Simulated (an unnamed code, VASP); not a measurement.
## CdTe: VASP beside the unnamed code

One calculation is typed for both programs; each brings its own data sets. How far apart do they land? The cell is taken from a series of runs on this material, whose earlier steps may have relaxed, scaled, displaced or heated it; both programs get it as it stands.

Method: plane waves, with VASP 6.6.1 beside it; RPBE, in the unnamed code.

**1. Starting point**

It takes space group F-43m (No. 216, cubic). Conventional cell: a = 6.719 Å, b = 6.719 Å, c = 6.719 Å, α = 90.00°, β = 90.00°, γ = 90.00°. Cd has 4 Te at 2.91 Å nearest. Nearest to Te lie 4 Cd at 2.91 Å. Farther neighbours and most contacts between anions are not listed.

Structure file:

```cif
data_structure
_symmetry_space_group_name_H-M 'P 1'
_symmetry_Int_Tables_number 1
_cell_length_a 4.7510
_cell_length_b 4.7510
_cell_length_c 4.7510
_cell_angle_alpha 60.000
_cell_angle_beta 60.000
_cell_angle_gamma 60.000
_cell_volume 75.83
loop_
_atom_site_label
_atom_site_type_symbol
_atom_site_fract_x
_atom_site_fract_y
_atom_site_fract_z
_atom_site_occupancy
Cd1 Cd 0.00000 0.00000 0.00000 1
Te2 Te 0.25000 0.25000 0.25000 1
```

**2. The unnamed code: relaxation of cell and atoms, RPBE**

The unnamed code runs on its default PAW (the set named soft_2) files.

The relaxed volume is the usual yardstick between codes: in a stiff, nearly cubic crystal its relative difference is about their pressure difference at one cell divided by the bulk modulus.

input.yaml reads:

```yaml
crystal:
  lattice:
    - [0.0, 3.3594308049, 3.3594308049]
    - [3.3594308049, 0.0, 3.3594308049]
    - [3.3594308049, 3.3594308049, 0.0]
  atoms:
    - { symbol: Cd, position: [0.0, 0.0, 0.0] }
    - { symbol: Te, position: [0.25, 0.25, 0.25] }
kpoints:
  mp_grid: { grid: [6, 6, 6] }
hamiltonian:
  xc: rpbe
scf:
  occupations: { method: gaussian, width: 0.02 }
output:
  forces: true
  stress: true
  eigenvalues: true
relax:
  adjacent_minimum: "off"
  f_tol: 0.005
  max_steps: 80
  cell: { stress_tol: 0.05 }
```

Run with:

```
$ dft run input.yaml --threads 4 --pin off --max-ram 7168MiB --backend cpu --events-out ev --progress --plain --runs-dir out
```

Numbers of over 12 decimals in the logs are rounded to 6 here.

The program printed:

```text
Engine: dft, aarch64-unknown-linux-gnu
Pseudopotentials: kind: paw
Pseudopotential: Cd, paw, valence charge 20, recommended cutoff 420 eV (normal), Cd.paw
Pseudopotential: Te, paw, valence charge 16, recommended cutoff 420 eV (normal), Te.paw
Functional definition: RPBE
  parameter kappa = 0.804
  parameter beta = 0.066725
  exchange = rpbe_x(kappa = kappa, mu = beta*pi^2/3)
  correlation = pbe_c(beta = beta)
Crystal: 2 atoms, lattice volume = 75.828 Å³
Basis set: ecut = 420 eV, 1459 PW (Γ), exchange–correlation on 64×64×64 points (8 copies of the dense FFT grid, shifted against one another)
Bands: 22, of which v1, the nominal top of the filled ones, is band 18 counted from 1 (17 counted from 0)
Symmetry: 24 space group operations
Space group: F-43m (ITA 216), of the structure as read, at distance tolerance 4.2e-5 Å
k-points: 16 of 216 (time reversal used)
Non-local potential: Cd, projectors of the file, l = 0: 3, l = 1: 2, l = 2: 2, l = 3: 1
Non-local potential: Te, projectors of the file, l = 0: 2, l = 1: 2, l = 2: 2, l = 3: 2
PAW form: soft (Blöchl's): semilocal exchange-correlation on the pseudo side does not see the compensation charge
PAW frozen core: Cd, regenerated for the run's functional, and the local potential with it (the file was generated under x = pbe(κ = 0.804, μ = 0.219515), c = pbe(β = 0.066725))
PAW frozen core: Te, regenerated for the run's functional, and the local potential with it (the file was generated under x = pbe(κ = 0.804, μ = 0.219515), c = pbe(β = 0.066725))
PAW one-centre angular grid: Cd, 590 points (default); XC on 64 Gauss nodes
PAW one-centre angular grid: Te, 590 points (default); XC on 64 Gauss nodes
Initial density: superposition of atomic densities (neutral atoms: chi_scale 0, normalization atom), corrected by the library's trained network
Initial wavefunctions: pseudopotential atomic-orbital guess
Functional: x = rpbe, c = pbe(β = 0.066725)
SCF iter   1: F=—  HF=-15252.553655 eV  |F-HF|=—  |Δ(HF+E_count)|=         —  Δρ=2.33e-3  dr2=3.35e-3  ethr=1.77e-3  ⟨swp⟩=6.4  Hψ=1682  notcnv=0
preconditioner: auto → none  [insulator: Δε(μ)=0.583 eV  Ē_g=11.123 eV  σ=0.020 eV  W_gap=1.00  n_scr=14 (ndim 8)  ℏωp=18.1 eV  f_vac=0.218  D(μ)=0.00/eV (n_scr^D=0)  ε∞_Penn≈3.6]
SCF iter   2: F=—  HF=-15252.553405 eV  |F-HF|=—  |Δ(HF+E_count)|=   2.51e-4  Δρ=9.38e-4  dr2=4.44e-4  ethr=9.31e-6  ⟨swp⟩=2.2  Hψ=822  notcnv=0
SCF iter   3: F=—  HF=-15252.553433 eV  |F-HF|=—  |Δ(HF+E_count)|=   2.82e-5  Δρ=3.89e-4  dr2=5.83e-5  ethr=1.23e-6  ⟨swp⟩=2.0  Hψ=527  notcnv=0
SCF iter   4: F=—  HF=-15252.553555 eV  |F-HF|=—  |Δ(HF+E_count)|=   1.22e-4  Δρ=8.22e-5  dr2=6.15e-6  ethr=1.62e-7  ⟨swp⟩=2.0  Hψ=547  notcnv=0
SCF iter   5: F=—  HF=-15252.553560 eV  |F-HF|=—  |Δ(HF+E_count)|=   5.63e-6  Δρ=1.56e-5  dr2=1.73e-7  ethr=1.71e-8  ⟨swp⟩=2.0  Hψ=496  notcnv=0
SCF iter   6: F=-15252.553561 eV  HF=-15252.553561 eV  |F-HF|=1.13e-7  |Δ(HF+E_count)|=   6.21e-7  Δρ=5.12e-6  dr2=1.19e-8  ethr=2.78e-10  ⟨swp⟩=6.1  Hψ=1493  notcnv=0
SCF 1 converged in 6 iterations: F = -15252.553561 eV  dr2 = 1.19e-8
  greatest PAW one-centre occupation: 1.000 electrons in one spin orbital (limit 2), on the Cd atom at site 0 (counted from 0), in its partial waves of l = 0
relax step   1: F+E_penalty+E_count = -15252.55356105 eV  Δ(F+E_penalty+E_count) = +0.000e0 eV  max|allowed force component| = 8.327e-17 eV/Å  Δτ_max = 0.0000 Å  P = +0.008 GPa  Ω = 75.828 Å³  (6 SCF iters, dr2 threshold 1.00e-7 eV, accepted)
Initial density: handed on by an earlier stage of this run
Initial wavefunctions: pseudopotential atomic-orbital guess (no wavefunctions were taken with the density)
iter 1 solved again at ethr=9.67e-8 eV; its pass at ethr=3.10e-3 eV (dr2=3.48e-5 eV) is discarded
SCF iter   1: F=—  HF=-15252.553560 eV  |F-HF|=—  |Δ(HF+E_count)|=         —  Δρ=5.10e-6  dr2=1.22e-8  ethr=9.67e-8  ⟨swp⟩=4.0  Hψ=2638  notcnv=0
preconditioner: auto → none  [insulator: Δε(μ)=0.602 eV  Ē_g=11.088 eV  σ=0.020 eV  W_gap=1.00  n_scr=14 (ndim 8)  ℏωp=18.1 eV  f_vac=0.225  D(μ)=0.00/eV (n_scr^D=0)  ε∞_Penn≈3.7]
SCF iter   2: F=—  HF=-15252.553561 eV  |F-HF|=—  |Δ(HF+E_count)|=   1.15e-6  Δρ=2.79e-6  dr2=3.64e-9  ethr=3.38e-11  ⟨swp⟩=3.0  Hψ=745  notcnv=0
SCF iter   3: F=—  HF=-15252.553561 eV  |F-HF|=—  |Δ(HF+E_count)|=   5.20e-8  Δρ=1.88e-6  dr2=2.33e-9  ethr=1.01e-11  ⟨swp⟩=2.8  Hψ=641  notcnv=0
SCF iter   4: F=—  HF=-15252.553561 eV  |F-HF|=—  |Δ(HF+E_count)|=   1.84e-9  Δρ=2.73e-7  dr2=4.66e-11  ethr=6.46e-12  ⟨swp⟩=2.0  Hψ=485  notcnv=0
SCF iter   5: F=-15252.553561 eV  HF=-15252.553561 eV  |F-HF|=1.24e-10  |Δ(HF+E_count)|=   1.01e-9  Δρ=8.05e-8  dr2=7.02e-12  ethr=1.00e-12  ⟨swp⟩=7.2  Hψ=1666  notcnv=0
SCF 2 converged in 5 iterations: F = -15252.553561 eV  dr2 = 7.02e-12
relax step   2: F+E_penalty+E_count = -15252.55356108 eV  Δ(F+E_penalty+E_count) = -3.281e-8 eV  max|allowed force component| = 8.327e-17 eV/Å  Δτ_max = 0.0000 Å  P = +0.008 GPa  Ω = 75.828 Å³  stress off target by 8.06e-3 GPa  SCF on the basis re-selected at this cell (its energy is not comparable with the rows above)  (5 SCF iters)
basis re-selected at this cell: Δ(F+E_penalty+E_count) = -3.281e-8 eV, ΔP = +0.000 GPa vs the last step (what re-selecting the basis moved, of the pressure what is left beyond the Pulay correction that the steps carried, after the strain that the cell walked since its last selection, with what the two solves' SCF thresholds leave and, on support functions, any second-order correction that the steps lacked; it is no m [...]
SCF converged after 5 iterations
Free energy (F): -15252.553561 eV
Harris-Foulkes:  -15252.553561 eV  (|F-HF|=1.24e-10)
Internal energy: -15252.553561 eV  (E = F + TS)
E sigma→0 (E₀):  -15252.553561 eV
Fermi energy:    6.447122 eV
--- Per-component energies (eV) ---
  E_band       = -828.030759
  E_kinetic    = 683.675326
  E_local      = -5652.687054  (includes V_loc(G=0)·N_el)
  E_nonlocal   = -278.682504
  E_hartree    = 2832.088666
  E_xc         = -300.613409
  E_vxc        = -324.228598  (∫ρ·V_xc dr)
  E_paw        = -8763.234999  (= ΣΔE_a)
  E_vpaw       = -920.285230  (= ΣTr[D̂ρ^β])
  E_aug_tail   = -0.000140  (compensation charges beyond the density's cutoff)
  E_ewald      = -3772.948284
  E_core_change = -0.151164  (= ΣΔE_core)
  E_smearing   = -0.000000  (= −TS)
  E_closure    = -0.000000  (closes the sum)
  Σ components = -15252.553561   (vs F -15252.553561, Δ=0.00e0)
--- Forces (eV/Å), atoms counted from 1 ---
  atom   1  Cd     0.00000000    -0.00000000    -0.00000000
  atom   2  Te    -0.00000000     0.00000000     0.00000000
  max |Σ_I F_I| component: 1.30e-16 eV/Å
--- Stress (GPa, compression-positive) ---
        0.008056      -0.000000      -0.000000
       -0.000000       0.008056       0.000000
       -0.000000       0.000000       0.008056
  P = ⅓ Tr σ = 0.0081 GPa (0.081 kbar)
--- Band table (eV; the first three rows and the last of 16) ---
  k-point 0: bands = [... 14 lower, -1.6513, 6.1456, 6.1456, 6.1456, 6.7479, 10.8793, 10.8793, 10.8793]
  k-point 1: bands = [... 14 lower, -1.6519, 4.5905, 5.9670, 5.9670, 7.8377, 10.9446, 11.1706, 11.1706]
  k-point 2: bands = [... 14 lower, -1.5432, 3.0284, 5.6601, 5.6601, 8.0419, 11.4557, 11.4557, 12.2652]
  k-point 15: bands = [... 14 lower, -1.2240, 2.4615, 4.3538, 4.4622, 9.7000, 10.1856, 12.7241, 13.1258]
--- Relaxed structure (1 steps of the walk, 1 accepted, 1 SCFs on fresh bases) ---
  F+E_penalty+E_count = -15252.55356108 eV   max|allowed force component| = 8.327e-17 eV/Å   (the final SCF, on the basis selected at the relaxed cell)
  cell:  # Å, volume = 75.8276 Å³
    - [0.0, 3.3594308049, 3.3594308049]
    - [3.3594308049, 0.0, 3.3594308049]
    - [3.3594308049, 3.3594308049, 0.0]
  atoms:
    - { symbol: Cd, position: [0.0, 0.0, 0.0] }
    - { symbol: Te, position: [0.25, 0.25, 0.25] }
```

Elapsed: 2 s, on 4 threads of Arm Neoverse V1, shared host; peak memory 0.39 GiB.

**3. VASP: relaxation of cell and atoms, RPBE**

The same cell, functional, mesh and smearing now go to VASP, with its own data sets.

Lines of VASP's logs that name or quote its potential files are left out.

INCAR reads:

```
ALGO = Normal
EDIFF = 1E-7
EDIFFG = -0.005
ENCUT = 600
GGA = RP
IBRION = 2
ISIF = 3
ISMEAR = 0
LASPH = True
LCHARG = False
LREAL = False
LWAVE = False
NELM = 60
NSW = 100
PREC = Accurate
SIGMA = 0.02
```

POSCAR reads:

```
CdTe
1.0
    0.0000000000      3.3594308049      3.3594308049
    3.3594308049      0.0000000000      3.3594308049
    3.3594308049      3.3594308049      0.0000000000
Cd Te
1 1
Direct
    0.0000000000      0.0000000000      0.0000000000
    0.2500000000      0.2500000000      0.2500000000
```

KPOINTS reads:

```
k-points
0
Gamma
  6 6 6
```

Potentials, in the order of the species: Cd and Te (PBE family, release 64).

Run with:

```
$ mpirun -np 1 vasp_std > vasp.out
```

The program printed:

```text
[banner, memory and clock lines left out]
POSCAR found type information on POSCAR CdTe
 POSCAR found :  2 types and       2 ions
|                                                                             |
|                                                                             |
|     You enforced a specific xc type in the INCAR file but a different       |
|     [... a line on the potential file left out ...]
|     I HOPE YOU KNOW WHAT YOU ARE DOING!                                     |
|                                                                             |

 LDA part: xc-table for (Slater+PW92), standard interpolation
 POSCAR, INCAR and KPOINTS ok, starting setup
 FFT: planning ... GRIDC
 FFT: planning ... GRID_SOFT
 FFT: planning ... GRID
 WAVECAR not read
 entering main loop
N       E                     dE             d eps       ncg     rms          rms(c)
DAV:   1     0.111640536914E+03    0.11164E+03   -0.90936E+03   416   0.133E+03
DAV:   2     0.599726124321E+00   -0.11104E+03   -0.10632E+03   461   0.290E+02
DAV:   3    -0.436171427819E+01   -0.49614E+01   -0.49353E+01   506   0.626E+01
DAV:   4    -0.441390935635E+01   -0.52195E-01   -0.52187E-01   571   0.565E+00
DAV:   5    -0.441425207376E+01   -0.34272E-03   -0.34272E-03   506   0.376E-01    0.468E+00
DAV:   6    -0.419550403716E+01    0.21875E+00   -0.44452E-01   466   0.780E+00    0.389E+00
DAV:   7    -0.418413057063E+01    0.11373E-01   -0.12597E-01   466   0.253E+00    0.155E+00
DAV:   8    -0.418762973538E+01   -0.34992E-02   -0.10870E-02   431   0.138E+00    0.463E-01
DAV:   9    -0.418883649128E+01   -0.12068E-02   -0.18189E-03   461   0.427E-01    0.917E-02
DAV:  10    -0.418900738327E+01   -0.17089E-03   -0.18584E-04   456   0.144E-01    0.574E-02
DAV:  11    -0.418916050540E+01   -0.15312E-03   -0.34783E-04   421   0.117E-01    0.385E-02
DAV:  12    -0.418916009295E+01    0.41245E-06   -0.49567E-06   515   0.180E-02    0.240E-02
DAV:  13    -0.418916135905E+01   -0.12661E-05   -0.30561E-06   431   0.106E-02    0.148E-02
DAV:  14    -0.418916254976E+01   -0.11907E-05   -0.35561E-06   436   0.119E-02    0.881E-03
DAV:  15    -0.418916270036E+01   -0.15060E-06   -0.43891E-08   348   0.179E-03    0.610E-03
DAV:  16    -0.418916297116E+01   -0.27080E-06   -0.10703E-07   313   0.201E-03    0.332E-04
DAV:  17    -0.418916300700E+01   -0.35845E-07   -0.15333E-08   253   0.776E-04
   1 F= -.41891630E+01 E0= -.41891630E+01  d E =-.418916E+01
       N       E                     dE             d eps       ncg     rms          rms(c)
DAV:   1    -0.418980085340E+01   -0.63788E-03   -0.13144E-02   466   0.147E+00    0.189E-01
DAV:   2    -0.418926166310E+01    0.53919E-03   -0.14428E-03   441   0.581E-01    0.595E-02
DAV:   3    -0.418919862931E+01    0.63034E-04   -0.15165E-04   446   0.132E-01    0.508E-02
DAV:   4    -0.418918644409E+01    0.12185E-04   -0.15292E-05   446   0.309E-02    0.974E-03
DAV:   5    -0.418918528795E+01    0.11561E-05   -0.19497E-06   441   0.173E-02    0.627E-03
DAV:   6    -0.418918505203E+01    0.23593E-06   -0.49569E-07   451   0.742E-03    0.159E-03
DAV:   7    -0.418918513604E+01   -0.84009E-07   -0.55410E-08   313   0.276E-03
   2 F= -.41891851E+01 E0= -.41891851E+01  d E =-.221290E-04
[... lines that VASP prints between these steps are left out, but for these:]
 reached required accuracy - stopping structural energy minimisation
```

Parts of OUTCAR (step 3):

```text
 ion  position               nearest neighbor table
   1  0.000  0.000  0.000-   2 2.91   2 2.91   2 2.91   2 2.91
   2  0.250  0.250  0.250-   1 2.91   1 2.91   1 2.91   1 2.91

----------------------------------------------------------------------------------------

  volume of cell :      75.8276

  direct lattice vectors                    reciprocal lattice vectors
     0.000000000  3.359430805  3.359430805    -0.148834737  0.148834737  0.148834737
     3.359430805  0.000000000  3.359430805     0.148834737 -0.148834737  0.148834737
     3.359430805  3.359430805  0.000000000     0.148834737  0.148834737 -0.148834737

 Following reciprocal coordinates:
            Coordinates               Weight
  0.000000  0.000000  0.000000      1.000000
  0.166667  0.000000  0.000000      8.000000
  0.333333  0.000000  0.000000      8.000000
  0.500000  0.000000  0.000000      4.000000
  0.166667  0.166667  0.000000      6.000000
  0.333333  0.166667  0.000000     24.000000
  0.500000  0.166667  0.000000     24.000000
 -0.333333  0.166667  0.000000     24.000000
 -0.166667  0.166667  0.000000     12.000000
  0.333333  0.333333  0.000000      6.000000
  0.500000  0.333333  0.000000     24.000000
 -0.333333  0.333333  0.000000     12.000000
  0.500000  0.500000  0.000000      3.000000
  0.500000  0.333333  0.166667     24.000000
 -0.333333  0.333333  0.166667     24.000000
 -0.333333  0.500000  0.166667     12.000000
   k-points           NKPTS =     16   k-points in BZ     NKDIM =     16   number of bands    NBANDS=     13
   number of dos      NEDOS =    301   number of ions     NIONS =      2
   total plane-waves  NPLWV =  64000
   dimension x,y,z NGX =    40 NGY =   40 NGZ =   40
   dimension x,y,z NGXF=    80 NGYF=   80 NGZF=   80
   ions per type =               1   1
   NGX,Y,Z   is equivalent  to a cutoff of  14.00, 14.00, 14.00 a.u.
   NGXF,Y,Z  is equivalent  to a cutoff of  27.99, 27.99, 27.99 a.u.
 SYSTEM =  unknown system
   PREC   = accura    normal or accurate (medium, high low for compatibility)
[...]
2      -6.4366      2.00000
      3      -6.4366      2.00000
      4      -6.3761      2.00000
      5      -6.2652      2.00000
      6      -6.2652      2.00000
      7      -0.0211      2.00000
      8       1.3577      2.00000
      9       1.3577      2.00000
     10       3.2201      0.00000
     11       6.3295      0.00000
     12       6.5482      0.00000
     13       6.5482      0.00000

 k-point     3 :       0.3333    0.0000    0.0000
  band No.  band energies     occupation
      1      -8.8027      2.00000
      2      -6.4138      2.00000
      3      -6.4138      2.00000
      4      -6.2622      2.00000
      5      -6.2622      2.00000
      6      -6.1561      2.00000
      7      -1.5792      2.00000
      8       1.0516      2.00000
      9       1.0516      2.00000
     10       3.4246      0.00000
     11       6.8308      0.00000
     12       6.8308      0.00000
     13       7.6547      0.00000

 k-point     4 :       0.5000    0.0000    0.0000
  band No.  band energies     occupation
      1      -8.7316      2.00000
      2      -6.4047      2.00000
      3      -6.4047      2.00000
      4      -6.2579      2.00000
      5      -6.2579      2.00000
      6      -5.9863      2.00000
      7      -2.2508      2.00000
      8       0.9166      2.00000
      9       0.9166      2.00000
     10       3.3504      0.00000
     11       6.8241      0.00000
     12       6.8241      0.00000
     13       8.6836      0.00000

 k-point     5 :       0.1667    0.1667    0.0000
  band No.  band energies     occupation
      1      -8.9248      2.00000
      2      -6.4231      2.00000
      3      -6.4231      2.00000
      4      -6.3724      2.00000
      5      -6.2690      2.00000
      6      -6.2592      2.00000
      7      -0.0699      2.00000
      8       1.0638      2.00000
      9       1.0638      2.00000
     10       3.7461      0.00000
     11       5.5098      0.00000
     12       7.0640      0.00000
     13       7.0640      0.00000

------------------------ aborting loop because EDIFF is reached ----------------------------------------

  FORCE on cell =-STRESS in cart. coord.  units (eV):
  Direction    XX          YY          ZZ          XY          YZ          ZX
  --------------------------------------------------------------------------------------
  augment     5.95896     5.95896     5.95896    -0.00000    -0.00000    -0.00000
  -------------------------------------------------------------------------------------
  Total       -0.0014993     -0.0014993     -0.0014993     -0.0000000      0.0000000      0.0000000
  in kB       -0.0316189     -0.0316189     -0.0316189     -0.0000000      0.0000000      0.0000000
  external PRESSURE =      -0.0316189 kB  Pullay stress =       0.0000000 kB

 VOLUME and BASIS-vectors are now :
 -----------------------------------------------------------------------------
  energy-cutoff  :      600.00
  volume of cell :       75.97
      direct lattice vectors                 reciprocal lattice vectors
     0.000000000  3.361597154  3.361597154    -0.148738822  0.148738822  0.148738822
     3.361597154  0.000000000  3.361597154     0.148738822 -0.148738822  0.148738822
     3.361597154  3.361597154  0.000000000     0.148738822  0.148738822 -0.148738822

 POSITION                                       TOTAL-FORCE (eV/Angst)
 -----------------------------------------------------------------------------------
      3.36160      0.00000      3.36160        -0.000000     -0.000000     -0.000000
      1.68080      1.68080      1.68080         0.000000      0.000000      0.000000
 -----------------------------------------------------------------------------------
    total drift:                               -0.000000     -0.000000     -0.000000

  FREE ENERGIE OF THE ION-ELECTRON SYSTEM (eV)
  ---------------------------------------------------
  free  energy   TOTEN  =        -4.1891851360 eV

  energy  without entropy=       -4.1891851360  energy(sigma->0) =       -4.18918514

 reached required accuracy - stopping structural energy minimisation

[... 11 further parts left out ...]
```

**4. Comparison**

Known differences besides the potentials themselves: the data sets hold 36 valence electrons in the unnamed code (on its default PAW (the set named soft_2) files) and 18 in VASP; the cutoff is 420 eV in the unnamed code and 600 eV in VASP; the unnamed code makes its cores anew for this functional, VASP keeps those of its PBE data sets; the unnamed code adds a Pulay correction to the stress that steers its cell, VASP none. Total energies have different zeros and are not compared.

Compared:

| quantity | unnamed code | VASP | difference |
| --- | --- | --- | --- |
| volume (Å³) | 75.83 | 75.97 | -0.19 % |
| edge a after relaxation, in the typed setting (Å) | 4.751 | 4.754 | -0.06 % |

**5. What came out**

```
difference in volume (relaxation of cell and atoms, RPBE) : -0.19 %
```

**Reading.** The difference in volume is -0.19 % (relaxation of cell and atoms, RPBE), within the 1.2 % picked in this series as the mark of a large difference, as far as the stopping tolerances let one tell. The data sets hold unlike numbers of valence electrons (36 in the unnamed code and 18 in VASP), so part of the differences may come from the potentials. Such differences can come from data sets, numerical settings and the points named under the comparisons, not from the functional's error against experiment.

[Lines on the potential files, build, host, timing and source positions are cut from VASP's logs without a mark.]

[Logs are printed without paths, hosts, clocks, repeated set-up lines and the standing remarks that a program may print on its own settings, such as how far it seeks lower states.]

[Hosts, paths, dates, database ids (printed as entryN), source tags and the programs' standing remarks are cut or masked in the printed files.]

[VASP runs that did not converge can be left out without a line of their own.]
